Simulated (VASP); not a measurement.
# CaPb (P4/mmm) in VASP: further runs, part 2 of 2

VASP 6.6.1. Earlier steps stand in the parts before.

## Step 5: Single point, PBEsol (29.70 Å³/atom)

This run uses another cell than the first one, of 29.70 Å³/atom.

Input file INCAR:

```
SYSTEM = CaPb
  PREC = Accurate
  ENCUT = 520
  EDIFF = 1E-7
  ISMEAR = 0
  SIGMA = 0.15
  LREAL = .FALSE.
  LASPH = .TRUE.
  NELM = 60
  ALGO = Fast
  ISIF = 2
  LWAVE = .FALSE.
  LCHARG = .FALSE.
  GGA = PS
  NBANDS = 19
```

Input file KPOINTS:

```
regular mesh
0
G
  14 14 12
  0 0 0
```

Input file POSCAR:

```
CaPb
1.0
    3.5738949780      0.0000000000      0.0000000000
    0.0000000000      3.5738949780      0.0000000000
    0.0000000000      0.0000000000      4.6500647702
Ca Pb
1 1
Direct
    0.0000000000      0.0000000000      0.0000000000
    0.5000000000      0.5000000000      0.5000000000
```

Potentials or basis: VASP PAW PBE potentials, release 64 (Ca_sv, Pb_d).

Command:

```bash
$ cat potpaw_PBE.64/Ca_sv/POTCAR potpaw_PBE.64/Pb_d/POTCAR > POTCAR
$ mpirun -np 1 vasp_std > vasp.out
```

OUTCAR:

```text
SYSTEM = CaPb
   PREC = Accurate
   ENCUT = 520
   EDIFF = 1E-7
   ISMEAR = 0
   LREAL = .FALSE.
   LASPH = .TRUE.
   NELM = 60
   ISIF = 2
   GGA = PS

 ion  position               nearest neighbor table
   1  0.000  0.000  0.000-   2 3.43   2 3.43   2 3.43   2 3.43   2 3.43   2 3.43   2 3.43   2 3.43

   2  0.500  0.500  0.500-   1 3.43   1 3.43   1 3.43   1 3.43   1 3.43   1 3.43   1 3.43   1 3.43

  LATTYP: Found a simple tetragonal cell.
 ALAT       =     3.5738949780
 C/A-ratio  =     1.3011195905

  Lattice vectors:

 A1 = (   3.5738949780,   0.0000000000,   0.0000000000)
 A2 = (   0.0000000000,   3.5738949780,   0.0000000000)
 A3 = (   0.0000000000,   0.0000000000,   4.6500647702)

Analysis of symmetry for initial positions (statically):
=====================================================================
 Subroutine PRICEL returns:
 Original cell was already a primitive cell.

 Routine SETGRP: Setting up the symmetry group for a
 simple tetragonal supercell.

 Subroutine GETGRP returns: Found 16 space group operations
 (whereof 16 operations were pure point group operations)
 out of a pool of 16 trial point group operations.

The static configuration has the point symmetry D_4h.

Analysis of symmetry for dynamics (positions and initial velocities):
=====================================================================
 Subroutine PRICEL returns:
 Original cell was already a primitive cell.

 Routine SETGRP: Setting up the symmetry group for a
 simple tetragonal supercell.

 Subroutine GETGRP returns: Found 16 space group operations
 (whereof 16 operations were pure point group operations)
 out of a pool of 16 trial point group operations.

The dynamic configuration has the point symmetry D_4h.

 Subroutine INISYM returns: Found 16 space group operations
 (whereof 16 operations are pure point group operations),
 and found     1 'primitive' translations

----------------------------------------------------------------------------------------

                                     Primitive cell

  volume of cell :      59.3940

  direct lattice vectors                    reciprocal lattice vectors
     3.573894978  0.000000000  0.000000000     0.279806767  0.000000000  0.000000000
     0.000000000  3.573894978  0.000000000     0.000000000  0.279806767  0.000000000
     0.000000000  0.000000000  4.650064770     0.000000000  0.000000000  0.215050768

  length of vectors
     3.573894978  3.573894978  4.650064770     0.279806767  0.279806767  0.215050768

  position of ions in fractional coordinates (direct lattice)
     0.000000000  0.000000000  0.000000000
     0.500000000  0.500000000  0.500000000

  ion indices of the primitive-cell ions
   primitive index   ion index
                 1           1
                 2           2

----------------------------------------------------------------------------------------

 KPOINTS: regular mesh

Automatic generation of k-mesh.
 Grid dimensions read from file:
 generate k-points for:   14   14   12

 Generating k-lattice:

  Cartesian coordinates                     Fractional coordinates (reciprocal lattice)
     0.019986198  0.000000000  0.000000000     0.071428571  0.000000000  0.000000000
     0.000000000  0.019986198  0.000000000     0.000000000  0.071428571  0.000000000
     0.000000000  0.000000000  0.017920897     0.000000000  0.000000000  0.083333333

  Length of vectors
     0.019986198  0.019986198  0.017920897

  Shift w.r.t. Gamma in fractional coordinates (k-lattice)
     0.000000000  0.000000000  0.000000000

 Subroutine IBZKPT returns following result:
 ===========================================

 Found    252 irreducible k-points:

 Following reciprocal coordinates:
            Coordinates               Weight
  0.000000  0.000000  0.000000      1.000000
  0.071429  0.000000  0.000000      4.000000
  0.142857  0.000000  0.000000      4.000000
  0.214286  0.000000  0.000000      4.000000
  0.285714  0.000000  0.000000      4.000000
  0.357143  0.000000  0.000000      4.000000
[... 16 lines left out ...]
  0.285714  0.214286  0.000000      8.000000
  0.357143  0.214286  0.000000      8.000000
 [... further k-points ...]
   k-points           NKPTS =    252   k-points in BZ     NKDIM =    252   number of bands    NBANDS=     19
   number of dos      NEDOS =    301   number of ions     NIONS =      2
   total plane-waves  NPLWV =  28224
   dimension x,y,z NGX =    28 NGY =   28 NGZ =   36
   dimension x,y,z NGXF=    56 NGYF=   56 NGZF=   72
   ions per type =               1   1
   NGX,Y,Z   is equivalent  to a cutoff of  13.02, 13.02, 12.87 a.u.
   NGXF,Y,Z  is equivalent  to a cutoff of  26.05, 26.05, 25.74 a.u.
 SYSTEM =  CaPb
   PREC   = accura    normal or accurate (medium, high low for compatibility)
   ISTART =      0    job   : 0-new  1-cont  2-samecut
   ICHARG =      2    charge: 1-file 2-atom 10-const
   ISPIN  =      1    spin polarized calculation?
   LNONCOLLINEAR =      F non collinear calculations
   LSORBIT =      F    spin-orbit coupling
   LASPH  =      T    aspherical Exc in radial PAW
   ENCUT  =  520.0 eV  38.22 Ry    6.18 a.u.   6.65  6.65  8.65*2*pi/ulx,y,z
   NELM   =     60;   NELMIN=  2; NELMDL= -5     # of ELM steps
   EDIFF  = 0.1E-06   stopping-criterion for ELM
   LREAL  =      F    real-space projection
   EDIFFG = 0.1E-05   stopping-criterion for IOM
   NSW    =      0    number of steps for IOM
   IBRION =     -1    ionic relax: 0-MD 1-quasi-New 2-CG
   NFREE  =      0    steps in history (QN), initial steepest desc. (CG)
   ISIF   =      2    stress and relaxation
   ISYM   =      2    0-nonsym 1-usesym 2-fastsym
   POTIM  = 0.5000    time-step for ionic-motion
   TEBEG  =    0.0;   TEEND  =   0.0 temperature during run
   PSTRESS=    0.0 pullay stress
   NELECT =      24.0000    total number of electrons
   NUPDOWN=      -1.0000    fix difference up-down
   EMIN   =  10.00;   EMAX   =-10.00  energy-range for DOS
   EFERMI =   0.00;   METHOD = LEGACY
   ISMEAR =     0;   SIGMA  =   0.15  broadening in eV -4-tet -1-fermi 0-gaus
   EFERMI_NEDOS =   21; number of points for ismear=-14 and -15
   IALGO  =     68    algorithm
   IMIX   =      4    mixing-type and parameters
     AMIX     =   0.40;   BMIX     =  1.00
     AMIX_MAG =   1.60;   BMIX_MAG =  1.00
  volume/ion in A,a.u.               =      29.70       200.41
  Fermi-wavevector in a.u.,A,eV,Ry     =   1.210313  2.287160 19.930599  1.464858
  Thomas-Fermi vector in A             =   2.345864
   LORBIT       =      0    0 simple, 1 ext, 2 COOP (PROOUT), +10 PAW based schemes
   GGA     = PS    functional components
   LHFCALC =     F    Hartree Fock is set to
   AEXX    =    0.0000 exact exchange contribution
   IVDW    =     0    specifies the selected vdW correction
   LEPSILON=     F    determine dielectric tensor
   LRPA    =     F    only Hartree local field effects (RPA)
 non-spin polarized calculation
 RMM-DIIS sequential band-by-band and
 Gauss-broadening in eV      SIGMA  =   0.15
  energy-cutoff  :      520.00
  volume of cell :       59.39
 maximum number of plane-waves:      1622
 NGX is ok and might be reduce to    28
   NGX = 13   NGY = 13   NGZ = 17

 number of electron      24.0000004 magnetization

 Free energy of the ion-electron system (eV)
  ---------------------------------------------------
  ext. energy  EPLUGINS =         0.00000000
  ---------------------------------------------------
  free energy    TOTEN  =        -7.26411787 eV

  energy without entropy =       -7.25337790  energy(sigma->0) =       -7.25874789

 E-fermi :   5.2164     XC(G=0):  -9.6909

 val. band max:        5.2163873773   @ k =   0.2143   0.0714   0.5000
 cond. band min:       5.2172765340   @ k =   0.2143   0.2143   0.2500
 fundamental gap:      0.0008891567
 Fermi energy:         5.2164099726

 k-point     1 :       0.0000    0.0000    0.0000
  band No.  band energies     occupation
      1     -36.0825      2.00000
      2     -17.1527      2.00000
      3     -17.1109      2.00000
      4     -17.1109      2.00000
      5     -11.3715      2.00000
      6     -11.2132      2.00000
[... 11 lines left out ...]
     18       9.0695      0.00000
     19       9.7176      0.00000

 k-point     2 :       0.0714    0.0000    0.0000
  band No.  band energies     occupation
      1     -36.0817      2.00000
      2     -17.1518      2.00000
      3     -17.1210      2.00000
      4     -17.1101      2.00000
      5     -11.3638      2.00000
      6     -11.2095      2.00000
[... 476 lines left out ...]
 k-point    24 :       0.3571    0.2143    0.0000
  band No.  band energies     occupation
      1     -36.0636      2.00000
      2     -17.2625      2.00000
      3     -17.1712      2.00000
      4     -17.1278      2.00000
      5     -11.2364      2.00000
      6     -11.2027      2.00000
[... 11 lines left out ...]
     18      10.4852      0.00000
     19      11.3393      0.00000

 [... further k-points ...]
[... 5 lines left out ...]
  --------------------------------------------------------------------------------------
  -------------------------------------------------------------------------------------
  Total       -0.3727454     -0.3727454     -0.7565039      0.0000000      0.0000000      0.0000000
  in kB      -10.0549598    -10.0549598    -20.4070010      0.0000000      0.0000000      0.0000000
  external PRESSURE =     -13.5056402 kB  Pullay stress =       0.0000000 kB

 VOLUME and BASIS-vectors are now :
 -----------------------------------------------------------------------------
  energy-cutoff  :      520.00
  volume of cell :       59.39
      direct lattice vectors                 reciprocal lattice vectors
     3.573894978  0.000000000  0.000000000     0.279806767  0.000000000  0.000000000
     0.000000000  3.573894978  0.000000000     0.000000000  0.279806767  0.000000000
     0.000000000  0.000000000  4.650064770     0.000000000  0.000000000  0.215050768

 POSITION                                       TOTAL-FORCE (eV/Angst)
 -----------------------------------------------------------------------------------
      0.00000      0.00000      0.00000         0.000000      0.000000      0.000000
      1.78695      1.78695      2.32503         0.000000      0.000000      0.000000
 -----------------------------------------------------------------------------------
    total drift:                                0.000000      0.000000      0.000000

  FREE ENERGIE OF THE ION-ELECTRON SYSTEM (eV)
  ---------------------------------------------------
  free  energy   TOTEN  =        -7.2641178730 eV

  energy  without entropy=       -7.2533779049  energy(sigma->0) =       -7.25874789
```

OSZICAR:

```text
N       E                     dE             d eps       ncg     rms          rms(c)
DAV:   1     0.229318616155E+03    0.22932E+03   -0.12207E+04  9582   0.137E+03
DAV:   2     0.444502130264E+01   -0.22487E+03   -0.21996E+03  9705   0.365E+02
DAV:   3    -0.684672043519E+01   -0.11292E+02   -0.11176E+02 13011   0.951E+01
[... 16 lines left out ...]
RMM:  20    -0.726411709717E+01   -0.24761E-06   -0.32692E-06 13369   0.647E-03    0.434E-03
RMM:  21    -0.726411753008E+01   -0.43291E-06   -0.18431E-06 13015   0.626E-03    0.992E-04
RMM:  22    -0.726411771055E+01   -0.18047E-06   -0.11245E-06 12000   0.448E-03    0.475E-04
RMM:  23    -0.726411784378E+01   -0.13323E-06   -0.69464E-07 11314   0.370E-03    0.627E-05
RMM:  24    -0.726411787298E+01   -0.29205E-07   -0.46555E-07 10569   0.278E-03
   1 F= -.72641179E+01 E0= -.72587479E+01  d E =-.107400E-01
```

stdout:

```text
POSCAR found type information on POSCAR CaPb
 POSCAR found :  2 types and       2 ions
 scaLAPACK will be used
[... 38 lines left out ...]
 num prob  num prob  num prob  num prob  num prob  num prob RMM:  23    -0.726411784378E+01   -0.13323E-06   -0.69464E-07 11314   0.370E-03    0.627E-05
 num prob  num prob  num prob  num prob WARNING in EDDRMM: call to ZHEGV failed, returncode =   8  4     11
 num prob  num prob  num prob  num prob  num prob  num prob  num prob WARNING in EDDRMM: call to ZHEGV failed, returncode =   6  3      8
WARNING in EDDRMM: call to ZHEGV failed, returncode =   6  3     12
 num prob  num prob  num prob  num prob  num prob WARNING in EDDRMM: call to ZHEGV failed, returncode =   6  3     19
 num prob  num prob  num prob  num prob  num prob RMM:  24    -0.726411787298E+01   -0.29205E-07   -0.46555E-07 10569   0.278E-03
```

Wall time 3.1 min (1 thread of Intel Xeon 6975P-C (Granite Rapids), shared host); peak memory 0.4 GiB.

Results:

- Free energy: -7.2641 eV
- Pressure: -1.4 GPa
- Band gap on the k mesh: zero (bands 12 and 13 overlap by 2.96 eV)

Caveat: the PAW data sets were made with another functional, which shifts forces and pressure a little; spin-orbit coupling is left out, which moves the levels of the heavy elements.

## Step 6: Single point, PBEsol (30.84 Å³/atom)

This run uses another cell than the first one, of 30.84 Å³/atom.

Input file INCAR:

```
SYSTEM = CaPb
PREC = Accurate
ENCUT = 520
EDIFF = 1E-7
ISMEAR = 0
SIGMA = 0.15
LREAL = .FALSE.
LASPH = .TRUE.
NELM = 80
ALGO = Fast
ISIF = 2
LWAVE = .FALSE.
LCHARG = .FALSE.
GGA = PS
NBANDS = 19
```

Input file KPOINTS:

```
Automatic mesh
0
G
  14 14 12
  0 0 0
```

Input file POSCAR:

```
CaPb
1.0
    3.5237184005      0.0000000000      0.0000000000
    0.0000000000      3.5237184005      0.0000000000
    0.0000000000      0.0000000000      4.9673858292
Ca Pb
1 1
Direct
    0.0000000000      0.0000000000      0.0000000000
    0.5000000000      0.5000000000      0.5000000000
```

Potentials or basis: VASP PAW PBE potentials, release 64 (Ca_sv, Pb_d).

Command:

```bash
$ cat potpaw_PBE.64/Ca_sv/POTCAR potpaw_PBE.64/Pb_d/POTCAR > POTCAR
$ mpirun -np 1 vasp_std > vasp.out
```

Run time: 3.7 min. Hardware: 1 thread of Intel Xeon 6975P-C (Granite Rapids), shared host; peak memory 0.41 GiB.

Results (log left out):

```yaml
Free_energy: -7.1765 eV
Pressure: -2.5 GPa
Band_gap_on_the_k_mesh: zero (bands 12 and 13 overlap by 2.69 eV)
```

Stress tensor (GPa, compression positive):
```
-0.95  0.00  0.00
 0.00 -0.95  0.00
 0.00  0.00 -5.73
```

Levels at points of the mesh, in eV from the Fermi level:
```tsv
k point	band 9	band 10	band 11	band 12	band 13	band 14	band 15	band 16
(0.00, 0.00, 0.00)	-16.43	-9.91	-1.25	-0.66	1.09	3.54	3.67	3.67
(0.50, 0.00, 0.00)	-16.36	-8.12	-3.74	-0.96	1.20	2.61	2.75	3.84
(0.50, 0.50, 0.00)	-16.31	-6.68	-1.62	-1.62	1.32	1.33	1.85	1.85
(0.00, 0.00, 0.50)	-16.43	-9.51	-4.23	1.12	2.13	2.31	2.31	4.37
(0.50, 0.00, 0.50)	-16.36	-8.08	-2.92	-1.75	0.01	3.01	3.08	3.11
(0.50, 0.50, 0.50)	-16.31	-6.37	-1.96	-1.96	-1.49	3.26	3.26	3.26
```

Caveat: the PAW data sets were made with another functional, which shifts forces and pressure a little; spin-orbit coupling is left out, which moves the levels of the heavy elements.

## Step 7: Overview

| cell | further INCAR settings | gap on the mesh (eV) | pressure (GPa) |
| --- | --- | --- | --- |
| a = 3.729, b = 3.729, c = 4.599 Å, 2 atoms | ALGO = Fast; EDIFF = 1e-06; NBANDS = 19 | none | -3.2 |
| a = 3.599, b = 3.599, c = 4.939 Å, 2 atoms | ALGO = Fast; EDIFF = 1e-06; NBANDS = 19 | none | -3.4 |
| a = 3.663, b = 3.663, c = 4.766 Å, 2 atoms | ALGO = Fast; EDIFF = 1e-06; NBANDS = 19 | none | -3.4 |
| a = 3.574, b = 3.574, c = 4.650 Å, 2 atoms | ALGO = Fast; EDIFF = 1e-07; NBANDS = 19 | none | -1.4 |
| a = 3.524, b = 3.524, c = 4.967 Å, 2 atoms | ALGO = Fast; EDIFF = 1e-07; NBANDS = 19 | none | -2.5 |

Alike in all rows: task single point; level PBEsol; potentials or basis VASP PAW PBE potentials, release 64 (Ca_sv, Pb_d); no spin polarisation; k mesh 14 × 14 × 12; cutoff (eV) 520; smearing gaussian 0.15 eV.

Caveats: the PAW data sets were made with another functional, which shifts forces and pressure a little; spin-orbit coupling is left out, which moves the levels of the heavy elements; the cell stands under tension (at least some runs).

Absolute energies hang on the potentials; compare differences alone.
